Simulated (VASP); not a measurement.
# YIn (P4/mmm) in VASP: further runs, part 2 of 2

VASP 6.6.1. The steps go on from the part before.

## 5. Single point, PBEsol (28.17 Å³/atom)

Input file INCAR:

```
  PREC = Accurate
  ENCUT = 520
  EDIFF = 1E-6
  ISMEAR = 0
  SIGMA = 0.15
  LREAL = F
  LASPH = T
  NELM = 60
  ALGO = Fast
  ISIF = 2
  LWAVE = F
  LCHARG = F
  GGA = PS
  NBANDS = 19
```

Input file KPOINTS:

```
Automatic mesh
0
Gamma
  14 14 14
```

Input file POSCAR:

```
YIn
1.0
    3.5760373401      0.0000000000      0.0000000000
    0.0000000000      3.5760373401      0.0000000000
    0.0000000000      0.0000000000      4.4056780030
Y In
1 1
Direct
    0.5000000000      0.5000000000      0.5000000000
    0.0000000000      0.0000000000      0.0000000000
```

Potentials or basis: VASP PAW PBE potentials, release 64 (Y_sv, In_d).

Started as:

```bash
> cat potpaw_PBE.64/Y_sv/POTCAR potpaw_PBE.64/In_d/POTCAR > POTCAR
> mpirun -np 1 vasp_std > vasp.out
```

OUTCAR:

```text
PREC = Accurate
   ENCUT = 520
   EDIFF = 1E-6
   ISMEAR = 0
   LREAL = F
   LASPH = T
   NELM = 60
   ISIF = 2
   GGA = PS

 ion  position               nearest neighbor table
   1  0.500  0.500  0.500-   2 3.35   2 3.35   2 3.35   2 3.35   2 3.35   2 3.35   2 3.35   2 3.35

   2  0.000  0.000  0.000-   1 3.35   1 3.35   1 3.35   1 3.35   1 3.35   1 3.35   1 3.35   1 3.35

  LATTYP: Found a simple tetragonal cell.
 ALAT       =     3.5760373401
 C/A-ratio  =     1.2320000000

  Lattice vectors:

[... 192 lines left out ...]
      4     -17.5449      2.00000
      5      -8.9674      2.00000
      6      -8.8682      2.00000
[... 505 lines left out ...]
      6      -8.8593      2.00000
[... 11 lines left out ...]
     18      11.4277      0.00000
     19      12.3620      0.00000

 [... further k-points ...]
[... 5 lines left out ...]
  --------------------------------------------------------------------------------------
  -------------------------------------------------------------------------------------
  Total       -1.8309215     -1.8309215     -2.0130366      0.0000000     -0.0000000      0.0000000
  in kB      -52.0671090    -52.0671090    -57.2460352      0.0000000     -0.0000000      0.0000000
  external PRESSURE =     -53.7934178 kB  Pullay stress =       0.0000000 kB

 VOLUME and BASIS-vectors are now :
 -----------------------------------------------------------------------------
  energy-cutoff  :      520.00
  volume of cell :       56.34
      direct lattice vectors                 reciprocal lattice vectors
     3.576037340  0.000000000  0.000000000     0.279639138  0.000000000  0.000000000
     0.000000000  3.576037340  0.000000000     0.000000000  0.279639138  0.000000000
     0.000000000  0.000000000  4.405678003     0.000000000  0.000000000  0.226979820

 POSITION                                       TOTAL-FORCE (eV/Angst)
 -----------------------------------------------------------------------------------
      1.78802      1.78802      2.20284         0.000000      0.000000      0.000000
      0.00000      0.00000      0.00000         0.000000      0.000000      0.000000
 -----------------------------------------------------------------------------------
    total drift:                               -0.000000      0.000000      0.000000

  FREE ENERGIE OF THE ION-ELECTRON SYSTEM (eV)
  ---------------------------------------------------
  free  energy   TOTEN  =       -10.8262734205 eV

  energy  without entropy=      -10.8093031822  energy(sigma->0) =      -10.81778830
```

OSZICAR:

```text
N       E                     dE             d eps       ncg     rms          rms(c)
DAV:   1     0.166495130192E+03    0.16650E+03   -0.11769E+04 10977   0.144E+03
DAV:   2     0.170791914545E+01   -0.16479E+03   -0.16069E+03 11181   0.357E+02
DAV:   3    -0.108632183318E+02   -0.12571E+02   -0.12428E+02 18571   0.884E+01
[... 18 lines left out ...]
RMM:  22    -0.108262693600E+02   -0.23770E-05   -0.24319E-05 11602   0.124E-02    0.109E-02
RMM:  23    -0.108262707594E+02   -0.13994E-05   -0.18744E-05 10155   0.984E-03    0.789E-03
RMM:  24    -0.108262717549E+02   -0.99546E-06   -0.13625E-05 10959   0.956E-03    0.365E-03
RMM:  25    -0.108262727219E+02   -0.96702E-06   -0.10287E-05  9766   0.750E-03    0.361E-03
RMM:  26    -0.108262734205E+02   -0.69859E-06   -0.75856E-06  8421   0.607E-03
   1 F= -.10826273E+02 E0= -.10817788E+02  d E =-.169702E-01
```

stdout:

```text
POSCAR found type information on POSCAR Y In
 POSCAR found :  2 types and       2 ions
 scaLAPACK will be used
 -----------------------------------------------------------------------------
|                                                                             |
|                                                                             |
|     You enforced a specific xc type in the INCAR file but a different       |
|     I HOPE YOU KNOW WHAT YOU ARE DOING!                                     |
|                                                                             |
 -----------------------------------------------------------------------------

 LDA part: xc-table for (Slater+PW92), standard interpolation
 POSCAR, INCAR and KPOINTS ok, starting setup
 FFT: planning ... GRIDC
 FFT: planning ... GRID_SOFT
 FFT: planning ... GRID
 WAVECAR not read
 entering main loop
WARNING in EDDRMM: call to ZHEGV failed, returncode =   6  3     12
WARNING in EDDRMM: call to ZHEGV failed, returncode =   6  3     11
WARNING in EDDRMM: call to ZHEGV failed, returncode =   6  3     18
WARNING in EDDRMM: call to ZHEGV failed, returncode =   8  4     14
WARNING in EDDRMM: call to ZHEGV failed, returncode =   8  4     10
WARNING in EDDRMM: call to ZHEGV failed, returncode =   6  3     15
WARNING in EDDRMM: call to ZHEGV failed, returncode =   6  3     14
WARNING in EDDRMM: call to ZHEGV failed, returncode =   8  4     13
WARNING in EDDRMM: call to ZHEGV failed, returncode =   6  3     15
WARNING in EDDRMM: call to ZHEGV failed, returncode =   6  3     13
WARNING in EDDRMM: call to ZHEGV failed, returncode =   6  3     17
```

Wall time 8.1 min (1 thread of Intel Xeon Platinum 8488C (Sapphire Rapids), shared host); peak memory 0.46 GiB.

What came out:

```
Free energy            : -10.8263 eV
Pressure               : -5.4 GPa
Band gap on the k mesh : zero (bands 12 and 13 overlap by 2.45 eV)
```

Caveat: the cell stands under tension; the PAW data sets were made with another functional, which shifts forces and pressure a little; spin-orbit coupling is left out, which moves the levels of the heavy elements.

## 6. Overview

| cell | gap on the mesh (eV) | pressure (GPa) |
| --- | --- | --- |
| a = 3.746, b = 3.746, c = 4.015 Å, 2 atoms | none | -5.2 |
| a = 3.924, b = 3.924, c = 3.660 Å, 2 atoms | none | -5.0 |
| a = 3.414, b = 3.414, c = 4.834 Å, 2 atoms | none | -5.6 |
| a = 3.576, b = 3.576, c = 4.406 Å, 2 atoms | none | -5.4 |

Alike in all rows: task single point; level PBEsol; potentials or basis VASP PAW PBE potentials, release 64 (Y_sv, In_d); no spin polarisation; k mesh 14 × 14 × 14; cutoff (eV) 520; smearing gaussian 0.15 eV.

Caveats: the cell stands under tension; the PAW data sets were made with another functional, which shifts forces and pressure a little; spin-orbit coupling is left out, which moves the levels of the heavy elements.

Absolute energies hang on the potentials; compare differences alone.
